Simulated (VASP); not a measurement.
The system is BaCuPb.

```
Ba Cu Pb
1.0
     4.44480    0.00000    0.00000
    -2.22240    3.84931    0.00000
     0.00000    0.00000    5.18581
Ba Cu Pb
1 1 1
Direct
  0.00000 0.00000 0.00000
  0.33333 0.66667 0.50000
  0.66667 0.33333 0.50000
```

* Program: VASP 6.6.1
* Task: relaxation of cell and atoms
* Functional: PBE
* Potentials or basis: VASP PAW PBE potentials, release 64 (Ba_sv, Cu, Pb_d)
* Cutoff: 600 eV
* k mesh: 12 × 12 × 8
* Occupations: gaussian, width 0.1 eV
* Spin: no spin polarisation

At the start: pressure 4.4 GPa; volume 29.58 Å³/atom.

**Question.** How do energy, volume and symmetry change on relaxing?

**Answer.** Over 9 steps the energy falls by 48.0 meV/atom and the volume is 32.22 Å³/atom (+8.9 %); space group P-6m2 (No. 187, to 0.1 Å) before and after.

Step by step:
| step | energy change (eV) | largest force (eV/Å) | pressure (GPa) | volume (Å³) |
| --- | --- | --- | --- | --- |
| 1 | 0.0000 | 0.0000 | 4.39 | 88.73 |
| 2 | -0.1321 | 0.0000 | -0.72 | 99.50 |
| 3 | -0.1352 | 0.0000 | -0.22 | 97.92 |
| 4 | -0.1391 | 0.0000 | -0.14 | 97.49 |
| 5 | -0.1432 | 0.0000 | 0.12 | 96.51 |
| 6 | -0.1435 | 0.0000 | 0.16 | 96.25 |
| 7 | -0.1435 | 0.0000 | 0.22 | 96.07 |
| 8 | -0.1440 | 0.0000 | -0.11 | 96.87 |
| 9 | -0.1440 | 0.0000 | -0.01 | 96.66 |

Final structure:
```
CELL_PARAMETERS angstrom
4.69444 0.00000 0.00000
-2.34722 4.06550 0.00000
0.00000 0.00000 5.06445
ATOMIC_POSITIONS crystal
Ba 0.00000 0.00000 0.00000
Cu 0.33333 0.66667 0.50000
Pb 0.66667 0.33333 0.50000
```

Timing: the PBE cell relaxation behind this (3 atoms in its input) took 9.1 min (wall time) on one MPI rank of Intel Xeon 6975P-C (Granite Rapids). The command was `mpirun -np 1 vasp_std > vasp.out`. The host was shared with other jobs.
